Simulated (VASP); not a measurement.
# TiAg (P4/nmm) in VASP: further runs

TiAg is run at these levels: r2SCAN; tasks: relaxation of cell and atoms, single point.

Program: VASP 6.6.1. These are calculated values, not measurements. Logs are shortened: lines on timing, memory, paths and dates and some standing lists are left out, and cuts for length are marked.

## 1. The cell of the first run

Symmetry: P4/nmm, No. 129, tetragonal system. The conventional cell has a = 2.904 Å, b = 2.904 Å, c = 8.133 Å, α = 90.00°, β = 90.00°, γ = 90.00°. Ti (site symmetry 4mm) has 8 Ti at 2.79 to 2.90 Å and 4 Ag at 2.93 Å within 3.7 Å. Ag (site symmetry 4mm) has 8 Ag at 2.90 to 2.91 Å and 4 Ti at 2.93 Å within 3.8 Å.

## 2. Relaxation of cell and atoms, r2SCAN, target pressure 4 GPa, at which the enthalpy is minimised

File POSCAR:

```
TiAg
1.0
    2.9038120000      0.0000000000      0.0000000000
    0.0000000000      2.9038120000      0.0000000000
    0.0000000000      0.0000000000      8.1327030000
Ti Ag
2 2
Direct
    0.0000000000      0.5000000000      0.8834880000
    0.5000000000      0.0000000000      0.1165120000
    0.0000000000      0.5000000000      0.3732510000
    0.5000000000      0.0000000000      0.6267490000
```

File INCAR.step1:

```
SYSTEM = TiAg
  PREC = Accurate
  ENCUT = 600
  ISMEAR = 0
  SIGMA = 0.05
  LREAL = .False.
  LASPH = .True.
  NELM = 100
  GGA = PE
  ALGO = Normal
  EDIFF = 1E-4
  LWAVE = .True.
  LCHARG = .False.
```

File INCAR.step2:

```
SYSTEM = TiAg
  PREC = Accurate
  ENCUT = 600
  EDIFF = 1E-6
  ISMEAR = 0
  SIGMA = 0.05
  LREAL = .False.
  LASPH = .True.
  NELM = 100
  ALGO = Normal
  ISIF = 3
  LWAVE = .False.
  LCHARG = .False.
  METAGGA = R2SCAN
  LMIXTAU = .True.
  IBRION = 2
  NSW = 80
  EDIFFG = -0.01
  PSTRESS = 40.0
  ISTART = 1
```

File KPOINTS:

```
Automatic mesh
0
Gamma
  7 7 3
  0 0 0
```

Potentials or basis: VASP PAW PBE potentials, release 64 (Ti_sv, Ag).

The run is started by

```sh
$ cat potpaw_PBE.64/Ti_sv/POTCAR potpaw_PBE.64/Ag/POTCAR > POTCAR
$ cp INCAR.step1 INCAR
$ mpirun -np 1 vasp_std > vasp.out
$ cp INCAR.step2 INCAR
$ mpirun -np 1 vasp_std > vasp.out
```

OUTCAR:

```text
SYSTEM = TiAg
   PREC = Accurate
   ENCUT = 600
   EDIFF = 1E-6
   ISMEAR = 0
   LREAL = .False.
   LASPH = .True.
   NELM = 100
   ISIF = 3
   METAGGA = R2SCAN
   IBRION = 2
   NSW = 80
   EDIFFG = -0.01
   PSTRESS = 40.0
   ISTART = 1

 ion  position               nearest neighbor table
   1  0.000  0.500  0.883-   2 2.79   2 2.79   2 2.79   2 2.79   4 2.93   4 2.93   4 2.93   4 2.93

   2  0.500  0.000  0.117-   1 2.79   1 2.79   1 2.79   1 2.79   3 2.93   3 2.93   3 2.93   3 2.93

   3  0.000  0.500  0.373-   4 2.91   4 2.91   4 2.91   4 2.91   2 2.93   2 2.93   2 2.93   2 2.93

   4  0.500  0.000  0.627-   3 2.91   3 2.91   3 2.91   3 2.91   1 2.93   1 2.93   1 2.93   1 2.93

  LATTYP: Found a simple tetragonal cell.
 ALAT       =     2.9038120000
 C/A-ratio  =     2.8006988744

  Lattice vectors:

 A1 = (   2.9038120000,   0.0000000000,   0.0000000000)
 A2 = (   0.0000000000,   2.9038120000,   0.0000000000)
 A3 = (   0.0000000000,   0.0000000000,   8.1327030000)

Analysis of symmetry for initial positions (statically):
=====================================================================
 Subroutine PRICEL returns:
 Original cell was already a primitive cell.

 Routine SETGRP: Setting up the symmetry group for a
 simple tetragonal supercell.

 Subroutine GETGRP returns: Found 16 space group operations
 (whereof  8 operations were pure point group operations)
 out of a pool of 16 trial point group operations.

The static configuration has the point symmetry D_2d.
 The point group associated with its full space group is D_4h.

Analysis of symmetry for dynamics (positions and initial velocities):
=====================================================================
 Subroutine PRICEL returns:
 Original cell was already a primitive cell.

 Routine SETGRP: Setting up the symmetry group for a
 simple tetragonal supercell.

 Subroutine GETGRP returns: Found 16 space group operations
 (whereof  8 operations were pure point group operations)
 out of a pool of 16 trial point group operations.

The dynamic configuration has the point symmetry D_2d.
 The point group associated with its full space group is D_4h.

 Subroutine INISYM returns: Found 16 space group operations
 (whereof  8 operations are pure point group operations),
 and found     1 'primitive' translations

----------------------------------------------------------------------------------------

                                     Primitive cell

  volume of cell :      68.5760

  direct lattice vectors                    reciprocal lattice vectors
     2.903812000  0.000000000  0.000000000     0.344374911  0.000000000  0.000000000
     0.000000000  2.903812000  0.000000000     0.000000000  0.344374911  0.000000000
     0.000000000  0.000000000  8.132703000     0.000000000  0.000000000  0.122960349

  length of vectors
     2.903812000  2.903812000  8.132703000     0.344374911  0.344374911  0.122960349

  position of ions in fractional coordinates (direct lattice)
     0.000000000  0.500000000  0.883488000
     0.500000000  0.000000000  0.116512000
     0.000000000  0.500000000  0.373251000
     0.500000000  0.000000000  0.626749000

  ion indices of the primitive-cell ions
   primitive index   ion index
                 1           1
                 2           2
                 3           3
                 4           4

----------------------------------------------------------------------------------------

 KPOINTS: Automatic mesh

Automatic generation of k-mesh.
 Grid dimensions read from file:
 generate k-points for:    7    7    3

 Generating k-lattice:

  Cartesian coordinates                     Fractional coordinates (reciprocal lattice)
     0.049196416  0.000000000  0.000000000     0.142857143  0.000000000  0.000000000
     0.000000000  0.049196416  0.000000000     0.000000000  0.142857143  0.000000000
     0.000000000  0.000000000  0.040986783     0.000000000  0.000000000  0.333333333

  Length of vectors
     0.049196416  0.049196416  0.040986783

  Shift w.r.t. Gamma in fractional coordinates (k-lattice)
     0.000000000  0.000000000  0.000000000

 Subroutine IBZKPT returns following result:
 ===========================================

 Found     20 irreducible k-points:

 Following reciprocal coordinates:
            Coordinates               Weight
  0.000000  0.000000  0.000000      1.000000
  0.142857  0.000000  0.000000      4.000000
  0.285714  0.000000  0.000000      4.000000
  0.428571  0.000000  0.000000      4.000000
  0.142857  0.142857  0.000000      4.000000
  0.285714  0.142857  0.000000      8.000000
[... 12 lines left out ...]
  0.428571  0.285714  0.333333     16.000000
  0.428571  0.428571  0.333333      8.000000
   k-points           NKPTS =     20   k-points in BZ     NKDIM =     20   number of bands    NBANDS=     27
   number of dos      NEDOS =    301   number of ions     NIONS =      4
   total plane-waves  NPLWV =  40320
   dimension x,y,z NGX =    24 NGY =   24 NGZ =   70
   dimension x,y,z NGXF=    48 NGYF=   48 NGZF=  140
   ions per type =               2   2
   NGX,Y,Z   is equivalent  to a cutoff of  13.74, 13.74, 14.31 a.u.
   NGXF,Y,Z  is equivalent  to a cutoff of  27.48, 27.48, 28.62 a.u.
 SYSTEM =  TiAg
   PREC   = accura    normal or accurate (medium, high low for compatibility)
   ISTART =      1    job   : 0-new  1-cont  2-samecut
   ICHARG =      0    charge: 1-file 2-atom 10-const
   ISPIN  =      1    spin polarized calculation?
   LNONCOLLINEAR =      F non collinear calculations
   LSORBIT =      F    spin-orbit coupling
   LASPH  =      T    aspherical Exc in radial PAW
   ENCUT  =  600.0 eV  44.10 Ry    6.64 a.u.   5.80  5.80 16.24*2*pi/ulx,y,z
   NELM   =    100;   NELMIN=  2; NELMDL=  0     # of ELM steps
   EDIFF  = 0.1E-05   stopping-criterion for ELM
   LREAL  =      F    real-space projection
   EDIFFG = -.1E-01   stopping-criterion for IOM
   NSW    =     80    number of steps for IOM
   IBRION =      2    ionic relax: 0-MD 1-quasi-New 2-CG
   NFREE  =      1    steps in history (QN), initial steepest desc. (CG)
   ISIF   =      3    stress and relaxation
   ISYM   =      2    0-nonsym 1-usesym 2-fastsym
   POTIM  = 0.5000    time-step for ionic-motion
   TEBEG  =    0.0;   TEEND  =   0.0 temperature during run
   PSTRESS=   40.0 pullay stress
   NELECT =      46.0000    total number of electrons
   NUPDOWN=      -1.0000    fix difference up-down
   EMIN   =  10.00;   EMAX   =-10.00  energy-range for DOS
   EFERMI =   0.00;   METHOD = LEGACY
   ISMEAR =     0;   SIGMA  =   0.05  broadening in eV -4-tet -1-fermi 0-gaus
   EFERMI_NEDOS =   21; number of points for ismear=-14 and -15
   IALGO  =     38    algorithm
   IMIX   =      4    mixing-type and parameters
     AMIX     =   0.40;   BMIX     =  1.00
     AMIX_MAG =   1.60;   BMIX_MAG =  1.00
  volume/ion in A,a.u.               =      17.14       115.69
  Fermi-wavevector in a.u.,A,eV,Ry     =   1.433079  2.708127 27.942496  2.053715
  Thomas-Fermi vector in A             =   2.552636
   LORBIT       =      0    0 simple, 1 ext, 2 COOP (PROOUT), +10 PAW based schemes
   METAGGA = R2SCAN    functional components
   LHFCALC =     F    Hartree Fock is set to
   AEXX    =    0.0000 exact exchange contribution
   IVDW    =     0    specifies the selected vdW correction
   LEPSILON=     F    determine dielectric tensor
   LRPA    =     F    only Hartree local field effects (RPA)
 conjugate gradient relaxation of ions
 non-spin polarized calculation
 Gauss-broadening in eV      SIGMA  =   0.05
  energy-cutoff  :      600.00
  volume of cell :       68.58
 maximum number of plane-waves:      2298
 NGX is ok and might be reduce to    24
   NGX = 11   NGY = 11   NGZ = 33

--------------------------------------- Ionic step        1  -------------------------------------------

 number of electron      46.0000009 magnetization

 Free energy of the ion-electron system (eV)
  ---------------------------------------------------
  ext. energy  EPLUGINS =         0.00000000
  ---------------------------------------------------
  free energy    TOTEN  =       -68.87664316 eV

  energy without entropy =      -68.87440948  energy(sigma->0) =      -68.87552632

------------------------ aborting loop because EDIFF is reached ----------------------------------------

  FORCE on cell =-STRESS in cart. coord.  units (eV):
  Direction    XX          YY          ZZ          XY          YZ          ZX
  --------------------------------------------------------------------------------------
  -------------------------------------------------------------------------------------
  Total       -0.0591883     -0.0591883      0.1226520      0.0000000      0.0000000      0.0000000
  in kB       -1.3828477     -1.3828477      2.8655840      0.0000000      0.0000000      0.0000000
  external PRESSURE =     -39.9667038 kB  Pullay stress =      40.0000000 kB

 VOLUME and BASIS-vectors are now :
 -----------------------------------------------------------------------------
  energy-cutoff  :      600.00
  volume of cell :       68.58
      direct lattice vectors                 reciprocal lattice vectors
     2.903812000  0.000000000  0.000000000     0.344374911  0.000000000  0.000000000
     0.000000000  2.903812000  0.000000000     0.000000000  0.344374911  0.000000000
     0.000000000  0.000000000  8.132703000     0.000000000  0.000000000  0.122960349

 POSITION                                       TOTAL-FORCE (eV/Angst)
 -----------------------------------------------------------------------------------
      0.00000      1.45191      7.18515        -0.000000      0.000000      0.104002
      1.45191      0.00000      0.94756         0.000000      0.000000     -0.104002
      0.00000      1.45191      3.03554        -0.000000      0.000000     -0.012989
      1.45191      0.00000      5.09716        -0.000000      0.000000      0.012989
 -----------------------------------------------------------------------------------
    total drift:                                0.000000      0.000000      0.000000

  FREE ENERGIE OF THE ION-ELECTRON SYSTEM (eV)
  ---------------------------------------------------
  free  energy   TOTEN  =       -68.8766431566 eV
[... 268 lines left out ...]
 POSITION                                       TOTAL-FORCE (eV/Angst)
 -----------------------------------------------------------------------------------
      0.00000      1.43282      7.15708         0.000000     -0.000000      0.016748
      1.43282     -0.00000      0.94088        -0.000000      0.000000     -0.016748
      0.00000      1.43282      3.02176        -0.000000      0.000000     -0.001624
      1.43282     -0.00000      5.07620         0.000000     -0.000000      0.001624
 -----------------------------------------------------------------------------------
    total drift:                                0.000000      0.000000      0.000000

  FREE ENERGIE OF THE ION-ELECTRON SYSTEM (eV)
  ---------------------------------------------------
  free  energy   TOTEN  =       -68.8530183313 eV

  energy  without entropy=      -68.8504938129  energy(sigma->0) =      -68.85175607

  enthalpy is  TOTEN    =       -67.1927878522 eV   P V=        1.6602304790

--------------------------------------- Ionic step        9  -------------------------------------------

 number of electron      45.9999996 magnetization

 Free energy of the ion-electron system (eV)
  ---------------------------------------------------
  ext. energy  EPLUGINS =         0.00000000
  ---------------------------------------------------
  free energy    TOTEN  =       -68.85130857 eV

  energy without entropy =      -68.84876483  energy(sigma->0) =      -68.85003670

 E-fermi :   8.9910     XC(G=0): -12.9355

 val. band max:        8.9782152704   @ k =   0.2857   0.2857   0.0000
 cond. band min:       9.0789413986   @ k =   0.2857   0.0000   0.0000
 fundamental gap:      0.1007261282
 Fermi energy:         8.9909939346

 k-point     1 :       0.0000    0.0000    0.0000
  band No.  band energies     occupation
      1     -50.2926      2.00000
      2     -50.1422      2.00000
      3     -25.6622      2.00000
      4     -25.3123      2.00000
      5     -25.3123      2.00000
      6     -25.2071      2.00000
[... 19 lines left out ...]
     26      10.3289      0.00000
     27      10.6240      0.00000
[... 581 lines left out ...]
 VOLUME and BASIS-vectors are now :
 -----------------------------------------------------------------------------
  energy-cutoff  :      600.00
  volume of cell :       66.43
      direct lattice vectors                 reciprocal lattice vectors
     2.863808118 -0.000000000 -0.000000000     0.349185406 -0.000000000 -0.000000000
     0.000000000  2.863808118 -0.000000000     0.000000000  0.349185406  0.000000000
     0.000000000 -0.000000000  8.099868246     0.000000000  0.000000000  0.123458798

 POSITION                                       TOTAL-FORCE (eV/Angst)
 -----------------------------------------------------------------------------------
      0.00000      1.43190      7.16050        -0.000000      0.000000     -0.009943
      1.43190     -0.00000      0.93936         0.000000     -0.000000      0.009943
      0.00000      1.43190      3.02245        -0.000000      0.000000     -0.005760
      1.43190     -0.00000      5.07742         0.000000     -0.000000      0.005760
 -----------------------------------------------------------------------------------
    total drift:                                0.000000      0.000000      0.000000

  FREE ENERGIE OF THE ION-ELECTRON SYSTEM (eV)
  ---------------------------------------------------
  free  energy   TOTEN  =       -68.8513085738 eV

  energy  without entropy=      -68.8487648344  energy(sigma->0) =      -68.85003670

  enthalpy is  TOTEN    =       -67.1928096451 eV   P V=        1.6584989288

 reached required accuracy - stopping structural energy minimisation
```

Wall time 13 min (1 thread of AMD EPYC 9R45 (Zen 5), shared host); peak memory 0.21 GiB.

Results:

| Item | Value |
| --- | --- |
| Free energy | -68.8513 eV |
| Relaxed volume | 16.61 Å³/atom |
| Relaxed cell | a = 2.864 Å, b = 2.864 Å, c = 8.100 Å, α = 90.00°, β = 90.00°, γ = 90.00° |
| Space group after relaxing (to 0.1 Å) | P4/nmm (No. 129) |
| Energy change on relaxing (the run minimises the enthalpy) | +6.3 meV/atom |
| Ionic steps | 9 |
| Pressure after relaxing | 4.0 GPa |
| Largest force after relaxing | 0.010 eV/Å |
| Band gap on the k mesh | zero (bands 23 and 24 overlap by 1.17 eV) |

Forces on the atoms (eV/Å):
```
Ti   0.000  0.000 -0.010
Ti   0.000  0.000  0.010
Ag   0.000  0.000 -0.006
Ag   0.000  0.000  0.006
```

Step by step:
```
step  energy change (eV)  largest force (eV/Å)  pressure (GPa)  volume (Å³)
   1              0.0000                0.1040            0.00        68.58
   2              0.1047                0.1390            8.57        64.42
   3              0.0251                0.0143            4.00        66.47
   4              0.0261                0.0177            4.05        66.42
   5              0.0261                0.0056            4.08        66.41
   6              0.0263                0.0360            4.09        66.40
   7              0.0237                0.0175            3.91        66.50
   8              0.0236                0.0167            3.90        66.50
   9              0.0253                0.0099            4.02        66.43
```

Final structure:
```yaml
crystal:
  lattice:
    - [2.86381, 0.00000, 0.00000]
    - [0.00000, 2.86381, 0.00000]
    - [0.00000, 0.00000, 8.09987]
  atoms:
    - { symbol: Ti, position: [0.00000, 0.50000, 0.88403] }
    - { symbol: Ti, position: [0.50000, 0.00000, 0.11597] }
    - { symbol: Ag, position: [0.00000, 0.50000, 0.37315] }
    - { symbol: Ag, position: [0.50000, 0.00000, 0.62685] }
```

Caveat: the cell is relaxed towards a set pressure, so the run minimises the enthalpy, not the energy; the PAW data sets were made with another functional, which shifts forces and pressure a little.

## 3. Relaxation of cell and atoms, r2SCAN, target pressure 6 GPa, at which the enthalpy is minimised

POSCAR is that of step 2.

File INCAR.step1:

```
SYSTEM = TiAg
PREC = Accurate
ENCUT = 600
ISMEAR = 0
SIGMA = 0.05
LREAL = .False.
LASPH = .True.
NELM = 60
GGA = PE
ALGO = Normal
EDIFF = 1E-4
LWAVE = .True.
LCHARG = .False.
```

File INCAR.step2:

```
SYSTEM = TiAg
PREC = Accurate
ENCUT = 600
EDIFF = 1E-6
ISMEAR = 0
SIGMA = 0.05
LREAL = .False.
LASPH = .True.
NELM = 60
ALGO = Normal
ISIF = 3
LWAVE = .False.
LCHARG = .False.
METAGGA = R2SCAN
LMIXTAU = .True.
IBRION = 2
NSW = 80
EDIFFG = -0.01
PSTRESS = 60.0
ISTART = 1
```

File KPOINTS:

```
regular mesh
0
Gamma
  7 7 3
  0 0 0
```

Potentials or basis: VASP PAW PBE potentials, release 64 (Ti_sv, Ag).

The run is started by

```sh
$ cat potpaw_PBE.64/Ti_sv/POTCAR potpaw_PBE.64/Ag/POTCAR > POTCAR
$ cp INCAR.step1 INCAR
$ mpirun -np 1 vasp_std > vasp.out
$ cp INCAR.step2 INCAR
$ mpirun -np 1 vasp_std > vasp.out
```

Run time: 14 min. Hardware: 1 thread of AMD EPYC 9R45 (Zen 5), shared host; peak memory 0.21 GiB.

It converged, with:

```yaml
Free_energy: -68.8223 eV
Relaxed_volume: 16.38 Å³/atom
Relaxed_cell: a = 2.851 Å, b = 2.851 Å, c = 8.059 Å, α = 90.00°, β = 90.00°, γ = 90.00°
Space_group_after_relaxing_to_0.1_Å: P4/nmm (No. 129)
Energy_change_on_relaxing_the_run_minimises_the_enthalpy: +13.6 meV/atom
Ionic_steps: 10
Pressure_after_relaxing: 6.0 GPa
Largest_force_after_relaxing: 0.006 eV/Å
Band_gap_on_the_k_mesh: zero (bands 23 and 24 overlap by 1.19 eV)
```

Forces in eV/Å, atoms in the order of the input:
```
Ti   0.000  0.000 -0.002
Ti   0.000  0.000  0.002
Ag   0.000  0.000 -0.006
Ag   0.000  0.000  0.006
```

The path:
| step | energy change (eV) | largest force (eV/Å) | pressure (GPa) | volume (Å³) |
| --- | --- | --- | --- | --- |
| 1 | 0.0000 | 0.1040 | 0.00 | 68.58 |
| 2 | 0.2449 | 0.2224 | 13.86 | 62.40 |
| 3 | 0.0535 | 0.0501 | 5.96 | 65.55 |
| 4 | 0.0558 | 0.0544 | 6.02 | 65.49 |
| 5 | 0.0561 | 0.0057 | 6.08 | 65.46 |
| 6 | 0.0566 | 0.0294 | 6.09 | 65.45 |
| 7 | 0.0533 | 0.0211 | 5.92 | 65.53 |
| 8 | 0.0515 | 0.0171 | 5.82 | 65.58 |
| 9 | 0.0525 | 0.0195 | 5.86 | 65.55 |
| 10 | 0.0544 | 0.0059 | 5.96 | 65.50 |

Final structure:
```cif
data_structure
_symmetry_space_group_name_H-M 'P 1'
_symmetry_Int_Tables_number 1
_cell_length_a 2.8508
_cell_length_b 2.8508
_cell_length_c 8.0595
_cell_angle_alpha 90.000
_cell_angle_beta 90.000
_cell_angle_gamma 90.000
_cell_volume 65.50
loop_
_atom_site_label
_atom_site_type_symbol
_atom_site_fract_x
_atom_site_fract_y
_atom_site_fract_z
_atom_site_occupancy
Ti1 Ti 0.00000 0.50000 0.88363 1
Ti2 Ti 0.50000 0.00000 0.11637 1
Ag1 Ag 0.00000 0.50000 0.37330 1
Ag2 Ag 0.50000 0.00000 0.62670 1
```

Levels at points of the mesh, in eV from the Fermi level:
| k point | band 20 | band 21 | band 22 | band 23 | band 24 | band 25 | band 26 | band 27 |
| --- | --- | --- | --- | --- | --- | --- | --- | --- |
| (0.00, 0.00, 0.00) | -3.93 | -3.89 | -1.65 | -1.18 | 0.22 | 1.37 | 1.37 | 1.67 |

Caveat: the cell is relaxed towards a set pressure, so the run minimises the enthalpy, not the energy; the PAW data sets were made with another functional, which shifts forces and pressure a little.

[end of part 1 of 2]
